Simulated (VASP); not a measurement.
# EuZn (Pm-3m) in VASP: a series of runs

EuZn is run at these levels: LDA; tasks: single point.

Everything below comes from runs of VASP 6.6.1. Logs are shortened: lines on timing, memory, paths and dates and some standing lists are left out, and cuts for length are marked.

## Step 1: The cell of the first run

It takes space group Pm-3m (No. 221, cubic). Conventional cell: a = 3.808 Å, b = 3.808 Å, c = 3.808 Å, α = 90.00°, β = 90.00°, γ = 90.00°. Eu (site symmetry m-3m) has 8 Zn at 3.30 Å and 6 Eu at 3.81 Å within 4.3 Å. Zn (site symmetry m-3m) has 8 Eu at 3.30 Å and 6 Zn at 3.81 Å within 4.3 Å.

## Step 2: Single point, LDA, collinear spin, ferromagnetic start

Input file INCAR:

```
SYSTEM = EuZn
PREC     = Accurate       ! precision mode
ENCUT    = 520            ! plane-wave cutoff, eV
EDIFF    = 1E-6           ! SCF threshold, eV
ISMEAR   = -1             ! smearing method
SIGMA    = 0.08           ! smearing width, eV
LREAL    = .False.        ! projectors in reciprocal space
LASPH    = .True.         ! aspherical terms in the spheres
NELM     = 150            ! most SCF steps
ALGO     = Normal         ! electronic algorithm
ISIF     = 2              ! what is computed and relaxed
LWAVE    = .False.        ! write WAVECAR
LCHARG   = .True.         ! write CHGCAR
ISPIN    = 2              ! spin polarisation
MAGMOM   = 6.8 0          ! initial moments
LORBIT   = 11             ! projections on sites
LMAXMIX  = 6              ! l up to which the mixer works
GGA      = CA             ! functional
LELF     = .True.         ! ELF
LVHAR    = .True.       
NBANDS   = 26             ! bands
```

Input file KPOINTS:

```
Automatic mesh
0
Gamma
  9 9 9
  0 0 0
```

Input file POSCAR:

```
EuZn
1.0
    3.8080000000      0.0000000000      0.0000000000
    0.0000000000      3.8080000000      0.0000000000
    0.0000000000      0.0000000000      3.8080000000
Eu Zn
1 1
Direct
    0.0000000000      0.0000000000      0.0000000000
    0.5000000000      0.5000000000      0.5000000000
```

Potentials or basis: VASP PAW PBE potentials, release 64 (Eu, Zn).

Command:

```console
cat potpaw_PBE.64/Eu/POTCAR potpaw_PBE.64/Zn/POTCAR > POTCAR
mpirun -np 1 vasp_std > vasp.out
```

OUTCAR:

```text
SYSTEM = EuZn
   PREC = Accurate
   ENCUT = 520
   EDIFF = 1E-6
   ISMEAR = -1
   LREAL = .False.
   LASPH = .True.
   NELM = 150
   ISIF = 2
   ISPIN = 2
   LORBIT = 11
   GGA = CA

 ion  position               nearest neighbor table
   1  0.000  0.000  0.000-   2 3.30   2 3.30   2 3.30   2 3.30   2 3.30   2 3.30   2 3.30   2 3.30

   2  0.500  0.500  0.500-   1 3.30   1 3.30   1 3.30   1 3.30   1 3.30   1 3.30   1 3.30   1 3.30

  LATTYP: Found a simple cubic cell.
 ALAT       =     3.8080000000

  Lattice vectors:

 A1 = (   3.8080000000,   0.0000000000,   0.0000000000)
 A2 = (   0.0000000000,   3.8080000000,   0.0000000000)
 A3 = (   0.0000000000,   0.0000000000,   3.8080000000)

Analysis of symmetry for initial positions (statically):
=====================================================================
 Subroutine PRICEL returns:
 Original cell was already a primitive cell.

 Routine SETGRP: Setting up the symmetry group for a
 simple cubic supercell.

 Subroutine GETGRP returns: Found 48 space group operations
 (whereof 48 operations were pure point group operations)
 out of a pool of 48 trial point group operations.

The static configuration has the point symmetry O_h .

Analysis of symmetry for dynamics (positions and initial velocities):
=====================================================================
 Subroutine PRICEL returns:
 Original cell was already a primitive cell.

 Routine SETGRP: Setting up the symmetry group for a
 simple cubic supercell.

 Subroutine GETGRP returns: Found 48 space group operations
 (whereof 48 operations were pure point group operations)
 out of a pool of 48 trial point group operations.

The dynamic configuration has the point symmetry O_h .

Analysis of structural, dynamic, and magnetic symmetry:
=====================================================================
 Subroutine PRICEL returns:
 Original cell was already a primitive cell.

 Routine SETGRP: Setting up the symmetry group for a
 simple cubic supercell.

 Subroutine GETGRP returns: Found 48 space group operations
 (whereof 48 operations were pure point group operations)
 out of a pool of 48 trial point group operations.

The overall configuration has the point symmetry O_h .

 Subroutine INISYM returns: Found 48 space group operations
 (whereof 48 operations are pure point group operations),
 and found     1 'primitive' translations

----------------------------------------------------------------------------------------

                                     Primitive cell

  volume of cell :      55.2193

  direct lattice vectors                    reciprocal lattice vectors
     3.808000000  0.000000000  0.000000000     0.262605042  0.000000000  0.000000000
     0.000000000  3.808000000  0.000000000     0.000000000  0.262605042  0.000000000
     0.000000000  0.000000000  3.808000000     0.000000000  0.000000000  0.262605042

  length of vectors
     3.808000000  3.808000000  3.808000000     0.262605042  0.262605042  0.262605042

  position of ions in fractional coordinates (direct lattice)
     0.000000000  0.000000000  0.000000000
     0.500000000  0.500000000  0.500000000

  ion indices of the primitive-cell ions
   primitive index   ion index
                 1           1
                 2           2

----------------------------------------------------------------------------------------

 KPOINTS: Automatic mesh

Automatic generation of k-mesh.
 Grid dimensions read from file:
 generate k-points for:    9    9    9

 Generating k-lattice:

  Cartesian coordinates                     Fractional coordinates (reciprocal lattice)
     0.029178338  0.000000000  0.000000000     0.111111111  0.000000000  0.000000000
     0.000000000  0.029178338  0.000000000     0.000000000  0.111111111  0.000000000
     0.000000000  0.000000000  0.029178338     0.000000000  0.000000000  0.111111111

  Length of vectors
     0.029178338  0.029178338  0.029178338

  Shift w.r.t. Gamma in fractional coordinates (k-lattice)
     0.000000000  0.000000000  0.000000000

 Subroutine IBZKPT returns following result:
 ===========================================

 Found     35 irreducible k-points:

 Following reciprocal coordinates:
            Coordinates               Weight
  0.000000  0.000000  0.000000      1.000000
  0.111111  0.000000  0.000000      6.000000
  0.222222  0.000000  0.000000      6.000000
  0.333333  0.000000  0.000000      6.000000
  0.444444  0.000000  0.000000      6.000000
  0.111111  0.111111  0.000000     12.000000
[... 16 lines left out ...]
  0.333333  0.333333  0.111111     24.000000
  0.444444  0.333333  0.111111     48.000000
 [... further k-points ...]
   k-points           NKPTS =     35   k-points in BZ     NKDIM =     35   number of bands    NBANDS=     26
   number of dos      NEDOS =    301   number of ions     NIONS =      2
   total plane-waves  NPLWV =  21952
   dimension x,y,z NGX =    28 NGY =   28 NGZ =   28
   dimension x,y,z NGXF=    56 NGYF=   56 NGZF=   56
   ions per type =               1   1
   NGX,Y,Z   is equivalent  to a cutoff of  12.22, 12.22, 12.22 a.u.
   NGXF,Y,Z  is equivalent  to a cutoff of  24.45, 24.45, 24.45 a.u.
 SYSTEM =  EuZn
   PREC   = accura    normal or accurate (medium, high low for compatibility)
   ISTART =      0    job   : 0-new  1-cont  2-samecut
   ICHARG =      2    charge: 1-file 2-atom 10-const
   ISPIN  =      2    spin polarized calculation?
   LNONCOLLINEAR =      F non collinear calculations
   LSORBIT =      F    spin-orbit coupling
   LASPH  =      T    aspherical Exc in radial PAW
   ENCUT  =  520.0 eV  38.22 Ry    6.18 a.u.   7.08  7.08  7.08*2*pi/ulx,y,z
   NELM   =    150;   NELMIN=  2; NELMDL= -5     # of ELM steps
   EDIFF  = 0.1E-05   stopping-criterion for ELM
   LREAL  =      F    real-space projection
   EDIFFG = 0.1E-04   stopping-criterion for IOM
   NSW    =      0    number of steps for IOM
   IBRION =     -1    ionic relax: 0-MD 1-quasi-New 2-CG
   NFREE  =      0    steps in history (QN), initial steepest desc. (CG)
   ISIF   =      2    stress and relaxation
   ISYM   =      2    0-nonsym 1-usesym 2-fastsym
   POTIM  = 0.5000    time-step for ionic-motion
   TEBEG  =    0.0;   TEEND  =   0.0 temperature during run
   PSTRESS=    0.0 pullay stress
   NELECT =      29.0000    total number of electrons
   NUPDOWN=      -1.0000    fix difference up-down
   EMIN   =  10.00;   EMAX   =-10.00  energy-range for DOS
   EFERMI =   0.00;   METHOD = LEGACY
   ISMEAR =    -1;   SIGMA  =   0.08  broadening in eV -4-tet -1-fermi 0-gaus
   EFERMI_NEDOS =   21; number of points for ismear=-14 and -15
   IALGO  =     38    algorithm
   IMIX   =      4    mixing-type and parameters
     AMIX     =   0.40;   BMIX     =  1.00
     AMIX_MAG =   1.60;   BMIX_MAG =  1.00
  volume/ion in A,a.u.               =      27.61       186.32
  Fermi-wavevector in a.u.,A,eV,Ry     =   1.320821  2.495989 23.736282  1.744568
  Thomas-Fermi vector in A             =   2.450619
   LORBIT       =     11    0 simple, 1 ext, 2 COOP (PROOUT), +10 PAW based schemes
   GGA     = CA    functional components
   LHFCALC =     F    Hartree Fock is set to
   AEXX    =    0.0000 exact exchange contribution
   IVDW    =     0    specifies the selected vdW correction
   LEPSILON=     F    determine dielectric tensor
   LRPA    =     F    only Hartree local field effects (RPA)
 spin polarized calculation
  energy-cutoff  :      520.00
  volume of cell :       55.22
 maximum number of plane-waves:      1503
   NGX = 15   NGY = 15   NGZ = 15

 number of electron      29.0000004 magnetization       7.0127107

 Free energy of the ion-electron system (eV)
  ---------------------------------------------------
  ext. energy  EPLUGINS =         0.00000000
  ---------------------------------------------------
  free energy    TOTEN  =       -13.72729262 eV

  energy without entropy =      -13.66845403  energy(sigma->0) =      -13.69787332

 E-fermi :   1.9036     XC(G=0): -10.0970

 val. band max:        1.9036196738   @ k =   0.4444   0.4444   0.0000
 cond. band min:       1.9111039535   @ k =   0.3333   0.3333   0.2222
 fundamental gap:      0.0074842796
 Fermi energy:         1.9036335761

 spin component 1

 k-point     1 :       0.0000    0.0000    0.0000
  band No.  band energies     occupation
      1     -39.3002      1.00000
      2     -18.0570      1.00000
      3     -18.0570      1.00000
      4     -18.0570      1.00000
      5      -5.1555      1.00000
      6      -5.1555      1.00000
[... 18 lines left out ...]
     25       6.4366      0.00000
     26       8.7652      0.00000
[... 644 lines left out ...]
      4     -18.0429      1.00000
      5      -5.1364      1.00000
      6      -5.0885      1.00000
[... 18 lines left out ...]
     25       8.9328      0.00000
     26      10.0796      0.00000

 [... further k-points ...]

 spin component 2

 k-point     1 :       0.0000    0.0000    0.0000
  band No.  band energies     occupation
      1     -36.5194      1.00000
      2     -15.9583      1.00000
      3     -15.9583      1.00000
      4     -15.9583      1.00000
      5      -5.1418      1.00000
      6      -5.1418      1.00000
[... 18 lines left out ...]
     25       7.4503      0.00000
     26       9.2260      0.00000
[... 644 lines left out ...]
      4     -15.9389      1.00000
      5      -5.1215      1.00000
      6      -5.0767      1.00000
[... 18 lines left out ...]
     25       9.7912      0.00000
     26      10.7787      0.00000

 [... further k-points ...]

------------------------ aborting loop because EDIFF is reached ----------------------------------------

  FORCE on cell =-STRESS in cart. coord.  units (eV):
  Direction    XX          YY          ZZ          XY          YZ          ZX
  --------------------------------------------------------------------------------------
  -------------------------------------------------------------------------------------
  Total       -2.0256867     -2.0256867     -2.0256867      0.0000000     -0.0000000      0.0000000
  in kB      -58.7749183    -58.7749183    -58.7749183      0.0000000     -0.0000000      0.0000000
  external PRESSURE =     -58.7749183 kB  Pullay stress =       0.0000000 kB

 VOLUME and BASIS-vectors are now :
 -----------------------------------------------------------------------------
  energy-cutoff  :      520.00
  volume of cell :       55.22
      direct lattice vectors                 reciprocal lattice vectors
     3.808000000  0.000000000  0.000000000     0.262605042  0.000000000  0.000000000
     0.000000000  3.808000000  0.000000000     0.000000000  0.262605042  0.000000000
     0.000000000  0.000000000  3.808000000     0.000000000  0.000000000  0.262605042

 POSITION                                       TOTAL-FORCE (eV/Angst)
 -----------------------------------------------------------------------------------
      0.00000      0.00000      0.00000         0.000000      0.000000      0.000000
      1.90400      1.90400      1.90400         0.000000      0.000000      0.000000
 -----------------------------------------------------------------------------------
    total drift:                                0.000000      0.000000      0.000000

  FREE ENERGIE OF THE ION-ELECTRON SYSTEM (eV)
  ---------------------------------------------------
  free  energy   TOTEN  =       -13.7272926226 eV

  energy  without entropy=      -13.6684540251  energy(sigma->0) =      -13.69787332

 total charge

# of ion       s       p       d       f       tot
--------------------------------------------------
    1        2.060   5.664   0.336   6.596  14.656
    2        0.713   0.309   9.701   0.000  10.723
--------------------------------------------------
tot          2.772   5.974  10.037   6.596  25.379

 magnetization (x)

# of ion       s       p       d       f       tot
--------------------------------------------------
    1       -0.001  -0.079   0.081   6.580   6.580
    2       -0.014   0.022   0.003   0.000   0.012
--------------------------------------------------
tot         -0.015  -0.057   0.084   6.580   6.592
```

Wall time 2.6 min (1 thread of Intel Xeon Platinum 8375C at 2.90GHz (Ice Lake), shared host); peak memory 0.22 GiB.

Results:

| Item | Value |
| --- | --- |
| Free energy | -13.7273 eV |
| Pressure | -5.9 GPa |
| Band gap on the k mesh | zero (filled and empty bands overlap) |
| Net moment | 7.01 μB per cell |
| Site moments | Eu +6.58; Zn +0.01 μB |
| Valence electrons inside the program's atomic spheres | Eu 14.66; Zn 10.72 |

Caveat: the cell stands under tension; the PAW data sets were made with another functional, which shifts forces and pressure a little; spin-orbit coupling is left out, which moves the levels of the heavy elements; semilocal functionals describe open f shells poorly, which spoils levels, moments and volumes. The state reached can hang on the start; a lower one may exist.

(Continued in part 2 of 2.)
